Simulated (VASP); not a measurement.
# CaCoSi (P4/nmm) in VASP: notebook

Runs on CaCoSi. Level: PBEsol. Tasks: single point.

Program: VASP 6.6.1. These are calculated values, not measurements. Logs are shortened: lines on timing, memory, paths and dates and some standing lists are left out, and cuts for length are marked.

## Step 1: The cell of the first run

It takes space group P4/nmm (No. 129, tetragonal). Conventional cell: a = 3.879 Å, b = 3.879 Å, c = 7.583 Å, α = 90.00°, β = 90.00°, γ = 90.00°. Within 4.1 Å of Ca (site symmetry 4mm) lie 6 Si at 3.00 to 4.04 Å and 4 Co at 3.07 Å and 8 Ca at 3.88 to 3.94 Å. Within 3.1 Å of Co (site symmetry -4m2) lie 4 Si at 2.26 Å and 4 Co at 2.74 Å and 4 Ca at 3.07 Å. Within 3.1 Å of Si (site symmetry 4mm) lie 4 Co at 2.26 Å and 4 Ca at 3.00 Å.

## Step 2: Single point, PBEsol, collinear spin, antiferromagnetic start

Input file INCAR:

```
PREC = Accurate ; ENCUT = 520
EDIFF = 1E-6 ; ISMEAR = -1
SIGMA = 0.1 ; LREAL = F
LASPH = T ; NELM = 150
ALGO = Normal ; ISIF = 2
LWAVE = F ; LCHARG = F
ISPIN = 2 ; MAGMOM = 0 0 3.2 -3.2 0 0
LORBIT = 11 ; LMAXMIX = 4
GGA = PS ; NBANDS = 36
```

Input file KPOINTS:

```
regular mesh
0
Gamma
  6 6 3
```

Input file POSCAR:

```
CaCoSi
1.0
    3.8790110000      0.0000000000      0.0000000000
    0.0000000000      3.8790110000      0.0000000000
    0.0000000000      0.0000000000      7.5832470000
Ca Co Si
2 2 2
Direct
    0.0000000000      0.5000000000      0.3137570000
    0.5000000000      0.0000000000      0.6862430000
    0.0000000000      0.0000000000      0.0000000000
    0.5000000000      0.5000000000      0.0000000000
    0.0000000000      0.5000000000      0.8466050000
    0.5000000000      0.0000000000      0.1533950000
```

Potentials or basis: VASP PAW PBE potentials, release 64 (Ca_sv, Co, Si).

The run is started by

```
$ cat potpaw_PBE.64/Ca_sv/POTCAR potpaw_PBE.64/Co/POTCAR potpaw_PBE.64/Si/POTCAR > POTCAR
$ mpirun -np 1 vasp_std > vasp.out
```

OUTCAR:

```text
PREC = Accurate
   ENCUT = 520
   EDIFF = 1E-6
   ISMEAR = -1
   LREAL = F
   LASPH = T
   NELM = 150
   ISIF = 2
   ISPIN = 2
   LORBIT = 11
   GGA = PS

 ion  position               nearest neighbor table
   1  0.000  0.500  0.314-   6 3.00   6 3.00   6 3.00   6 3.00   4 3.07   4 3.07   3 3.07   3 3.07

   2  0.500  0.000  0.686-   5 3.00   5 3.00   5 3.00   5 3.00   4 3.07   3 3.07   3 3.07   4 3.07

   3  0.000  0.000  0.000-   5 2.26   6 2.26   5 2.26   6 2.26   4 2.74   4 2.74   4 2.74   4 2.74
                             2 3.07   1 3.07   2 3.07   1 3.07
   4  0.500  0.500  0.000-   5 2.26   6 2.26   6 2.26   5 2.26   3 2.74   3 2.74   3 2.74   3 2.74
                             1 3.07   2 3.07   2 3.07   1 3.07
   5  0.000  0.500  0.847-   3 2.26   4 2.26   3 2.26   4 2.26   2 3.00   2 3.00   2 3.00   2 3.00

   6  0.500  0.000  0.153-   3 2.26   4 2.26   4 2.26   3 2.26   1 3.00   1 3.00   1 3.00   1 3.00

  LATTYP: Found a simple tetragonal cell.
 ALAT       =     3.8790110000
 C/A-ratio  =     1.9549434121

  Lattice vectors:

 A1 = (   3.8790110000,   0.0000000000,   0.0000000000)
 A2 = (   0.0000000000,   3.8790110000,   0.0000000000)
 A3 = (   0.0000000000,   0.0000000000,   7.5832470000)

Analysis of symmetry for initial positions (statically):
=====================================================================
 Subroutine PRICEL returns:
 Original cell was already a primitive cell.

 Routine SETGRP: Setting up the symmetry group for a
 simple tetragonal supercell.

 Subroutine GETGRP returns: Found 16 space group operations
 (whereof  8 operations were pure point group operations)
 out of a pool of 16 trial point group operations.

The static configuration has the point symmetry D_2d.
 The point group associated with its full space group is D_4h.

Analysis of symmetry for dynamics (positions and initial velocities):
=====================================================================
 Subroutine PRICEL returns:
 Original cell was already a primitive cell.

 Routine SETGRP: Setting up the symmetry group for a
 simple tetragonal supercell.

 Subroutine GETGRP returns: Found 16 space group operations
 (whereof  8 operations were pure point group operations)
 out of a pool of 16 trial point group operations.

The dynamic configuration has the point symmetry D_2d.
 The point group associated with its full space group is D_4h.

Analysis of structural, dynamic, and magnetic symmetry:
=====================================================================
 Subroutine PRICEL returns:
 Original cell was already a primitive cell.

 Routine SETGRP: Setting up the symmetry group for a
 simple tetragonal supercell.

 Subroutine GETGRP returns: Found 16 space group operations
 (whereof  8 operations were pure point group operations)
 out of a pool of 16 trial point group operations.

The overall configuration has the point symmetry D_2d.
 The point group associated with its full space group is D_4h.

 Subroutine INISYM returns: Found 16 space group operations
 (whereof  8 operations are pure point group operations),
 and found     1 'primitive' translations

----------------------------------------------------------------------------------------

                                     Primitive cell

  volume of cell :     114.1030

  direct lattice vectors                    reciprocal lattice vectors
     3.879011000  0.000000000  0.000000000     0.257797671  0.000000000  0.000000000
     0.000000000  3.879011000  0.000000000     0.000000000  0.257797671  0.000000000
     0.000000000  0.000000000  7.583247000     0.000000000  0.000000000  0.131869633

  length of vectors
     3.879011000  3.879011000  7.583247000     0.257797671  0.257797671  0.131869633

  position of ions in fractional coordinates (direct lattice)
     0.000000000  0.500000000  0.313757000
     0.500000000  0.000000000  0.686243000
     0.000000000  0.000000000  0.000000000
     0.500000000  0.500000000  0.000000000
     0.000000000  0.500000000  0.846605000
     0.500000000  0.000000000  0.153395000

  ion indices of the primitive-cell ions
[... 40 lines left out ...]
  0.166667  0.166667  0.000000      4.000000
  0.333333  0.166667  0.000000      8.000000
[... 12 lines left out ...]
  0.500000  0.333333  0.333333      8.000000
  0.500000  0.500000  0.333333      2.000000
   k-points           NKPTS =     20   k-points in BZ     NKDIM =     20   number of bands    NBANDS=     36
   number of dos      NEDOS =    301   number of ions     NIONS =      6
   total plane-waves  NPLWV =  50400
   dimension x,y,z NGX =    30 NGY =   30 NGZ =   56
   dimension x,y,z NGXF=    60 NGYF=   60 NGZF=  112
   ions per type =               2   2   2
   NGX,Y,Z   is equivalent  to a cutoff of  12.86, 12.86, 12.28 a.u.
   NGXF,Y,Z  is equivalent  to a cutoff of  25.71, 25.71, 24.55 a.u.
 SYSTEM =  unknown system
   PREC   = accura    normal or accurate (medium, high low for compatibility)
   ISTART =      0    job   : 0-new  1-cont  2-samecut
   ICHARG =      2    charge: 1-file 2-atom 10-const
   ISPIN  =      2    spin polarized calculation?
   LNONCOLLINEAR =      F non collinear calculations
   LSORBIT =      F    spin-orbit coupling
   LASPH  =      T    aspherical Exc in radial PAW
   ENCUT  =  520.0 eV  38.22 Ry    6.18 a.u.   7.21  7.21 14.10*2*pi/ulx,y,z
   NELM   =    150;   NELMIN=  2; NELMDL= -5     # of ELM steps
   EDIFF  = 0.1E-05   stopping-criterion for ELM
   LREAL  =      F    real-space projection
   EDIFFG = 0.1E-04   stopping-criterion for IOM
   NSW    =      0    number of steps for IOM
   IBRION =     -1    ionic relax: 0-MD 1-quasi-New 2-CG
   NFREE  =      0    steps in history (QN), initial steepest desc. (CG)
   ISIF   =      2    stress and relaxation
   ISYM   =      2    0-nonsym 1-usesym 2-fastsym
   POTIM  = 0.5000    time-step for ionic-motion
   TEBEG  =    0.0;   TEEND  =   0.0 temperature during run
   PSTRESS=    0.0 pullay stress
   NELECT =      46.0000    total number of electrons
   NUPDOWN=      -1.0000    fix difference up-down
   EMIN   =  10.00;   EMAX   =-10.00  energy-range for DOS
   EFERMI =   0.00;   METHOD = LEGACY
   ISMEAR =    -1;   SIGMA  =   0.10  broadening in eV -4-tet -1-fermi 0-gaus
   EFERMI_NEDOS =   21; number of points for ismear=-14 and -15
   IALGO  =     38    algorithm
   IMIX   =      4    mixing-type and parameters
     AMIX     =   0.40;   BMIX     =  1.00
     AMIX_MAG =   1.60;   BMIX_MAG =  1.00
  volume/ion in A,a.u.               =      19.02       128.33
  Fermi-wavevector in a.u.,A,eV,Ry     =   1.209377  2.285391 19.899782  1.462593
  Thomas-Fermi vector in A             =   2.344956
   LORBIT       =     11    0 simple, 1 ext, 2 COOP (PROOUT), +10 PAW based schemes
   GGA     = PS    functional components
   LHFCALC =     F    Hartree Fock is set to
   AEXX    =    0.0000 exact exchange contribution
   IVDW    =     0    specifies the selected vdW correction
   LEPSILON=     F    determine dielectric tensor
   LRPA    =     F    only Hartree local field effects (RPA)
 spin polarized calculation
  energy-cutoff  :      520.00
  volume of cell :      114.10
 maximum number of plane-waves:      3092
 NGX is ok and might be reduce to    30
   NGX = 15   NGY = 15   NGZ = 29

 number of electron      46.0000026 magnetization      -0.0000000

 number of electron      46.0000026 magnetization       0.0000000

 Free energy of the ion-electron system (eV)
  ---------------------------------------------------
  ext. energy  EPLUGINS =         0.00000000
  ---------------------------------------------------
  free energy    TOTEN  =       -34.73737600 eV

  energy without entropy =      -34.60474514  energy(sigma->0) =      -34.67106057

 E-fermi :   5.6740     XC(G=0): -10.2063

 val. band max:        5.6313601562   @ k =   0.1667   0.0000   0.3333
 cond. band min:       5.6795742804   @ k =   0.1667   0.1667   0.3333
 fundamental gap:      0.0482141243
 Fermi energy:         5.6740358643

 spin component 1

 k-point     1 :       0.0000    0.0000    0.0000
  band No.  band energies     occupation
      1     -34.8847      1.00000
      2     -34.8752      1.00000
      3     -16.0529      1.00000
      4     -15.9939      1.00000
      5     -15.9939      1.00000
      6     -15.9751      1.00000
[... 749 lines left out ...]
     34      10.9953      0.00000
     35      11.0169      0.00000
 Fermi energy:         5.6740358643

 spin component 2

 k-point     1 :       0.0000    0.0000    0.0000
  band No.  band energies     occupation
      1     -34.8847      1.00000
      2     -34.8752      1.00000
      3     -16.0529      1.00000
      4     -15.9939      1.00000
      5     -15.9939      1.00000
      6     -15.9751      1.00000
[... 749 lines left out ...]
     34      10.9968      0.00000
     35      11.0169      0.00000
 [bands above 35 left out]

------------------------ aborting loop because EDIFF is reached ----------------------------------------

  FORCE on cell =-STRESS in cart. coord.  units (eV):
  Direction    XX          YY          ZZ          XY          YZ          ZX
  --------------------------------------------------------------------------------------
  -------------------------------------------------------------------------------------
  Total       -1.0988062     -1.0988062     -0.8067557      0.0000000      0.0000000     -0.0000000
  in kB      -15.4288826    -15.4288826    -11.3280557      0.0000000      0.0000000     -0.0000000
  external PRESSURE =     -14.0619403 kB  Pullay stress =       0.0000000 kB

 VOLUME and BASIS-vectors are now :
 -----------------------------------------------------------------------------
  energy-cutoff  :      520.00
  volume of cell :      114.10
      direct lattice vectors                 reciprocal lattice vectors
     3.879011000  0.000000000  0.000000000     0.257797671  0.000000000  0.000000000
     0.000000000  3.879011000  0.000000000     0.000000000  0.257797671  0.000000000
     0.000000000  0.000000000  7.583247000     0.000000000  0.000000000  0.131869633

 POSITION                                       TOTAL-FORCE (eV/Angst)
 -----------------------------------------------------------------------------------
      0.00000      1.93951      2.37930         0.000000     -0.000000     -0.023632
      1.93951      0.00000      5.20395         0.000000      0.000000      0.023632
      0.00000      0.00000      0.00000         0.000000      0.000000      0.000000
      1.93951      1.93951      0.00000        -0.000000     -0.000000      0.000000
      0.00000      1.93951      6.42001         0.000000      0.000000     -0.057484
      1.93951      0.00000      1.16323         0.000000     -0.000000      0.057484
 -----------------------------------------------------------------------------------
    total drift:                                0.000000      0.000000      0.000000

  FREE ENERGIE OF THE ION-ELECTRON SYSTEM (eV)
  ---------------------------------------------------
  free  energy   TOTEN  =       -34.7373760032 eV

  energy  without entropy=      -34.6047451399  energy(sigma->0) =      -34.67106057

 total charge

# of ion       s       p       d       tot
------------------------------------------
    1        2.052   5.851   0.273   8.176
    2        2.052   5.851   0.273   8.176
    3        0.467   0.551   7.466   8.484
    4        0.467   0.551   7.466   8.484
    5        0.780   0.914   0.000   1.694
    6        0.780   0.914   0.000   1.694
--------------------------------------------------
tot          6.598  14.631  15.478  36.707

 magnetization (x)

# of ion       s       p       d       tot
------------------------------------------
    1        0.000   0.000   0.000   0.000
    2        0.000   0.000   0.000   0.000
    3       -0.000  -0.000  -0.000  -0.000
    4        0.000   0.000   0.000   0.000
    5        0.000   0.000   0.000   0.000
    6        0.000   0.000   0.000   0.000
--------------------------------------------------
tot          0.000   0.000   0.000   0.000
```

It took 3.6 min on 1 thread of Intel Xeon Platinum 8259CL at 2.50GHz (Skylake/Cascade Lake), shared host; peak memory 0.33 GiB.

Results:

```
Free energy                                           : -34.7374 eV
Pressure                                              : -1.4 GPa
Largest force                                         : 0.057 eV/Å
Band gap on the k mesh                                : zero (filled and empty bands overlap)
Net moment                                            : 0.00 μB per cell
Valence electrons inside the program's atomic spheres : Ca 8.18; Co 8.48; Si 1.69
```

Forces in eV/Å, atoms in the order of the input:
```
Ca   0.000  0.000 -0.024
Ca   0.000  0.000  0.024
Co   0.000  0.000  0.000
Co   0.000  0.000  0.000
Si   0.000  0.000 -0.057
Si   0.000  0.000  0.057
```

Stress tensor (GPa, compression positive):
```
-1.54  0.00  0.00
 0.00 -1.54  0.00
 0.00  0.00 -1.13
```

Caveat: the PAW data sets were made with another functional, which shifts forces and pressure a little.

(Continued in part 2 of 2.)
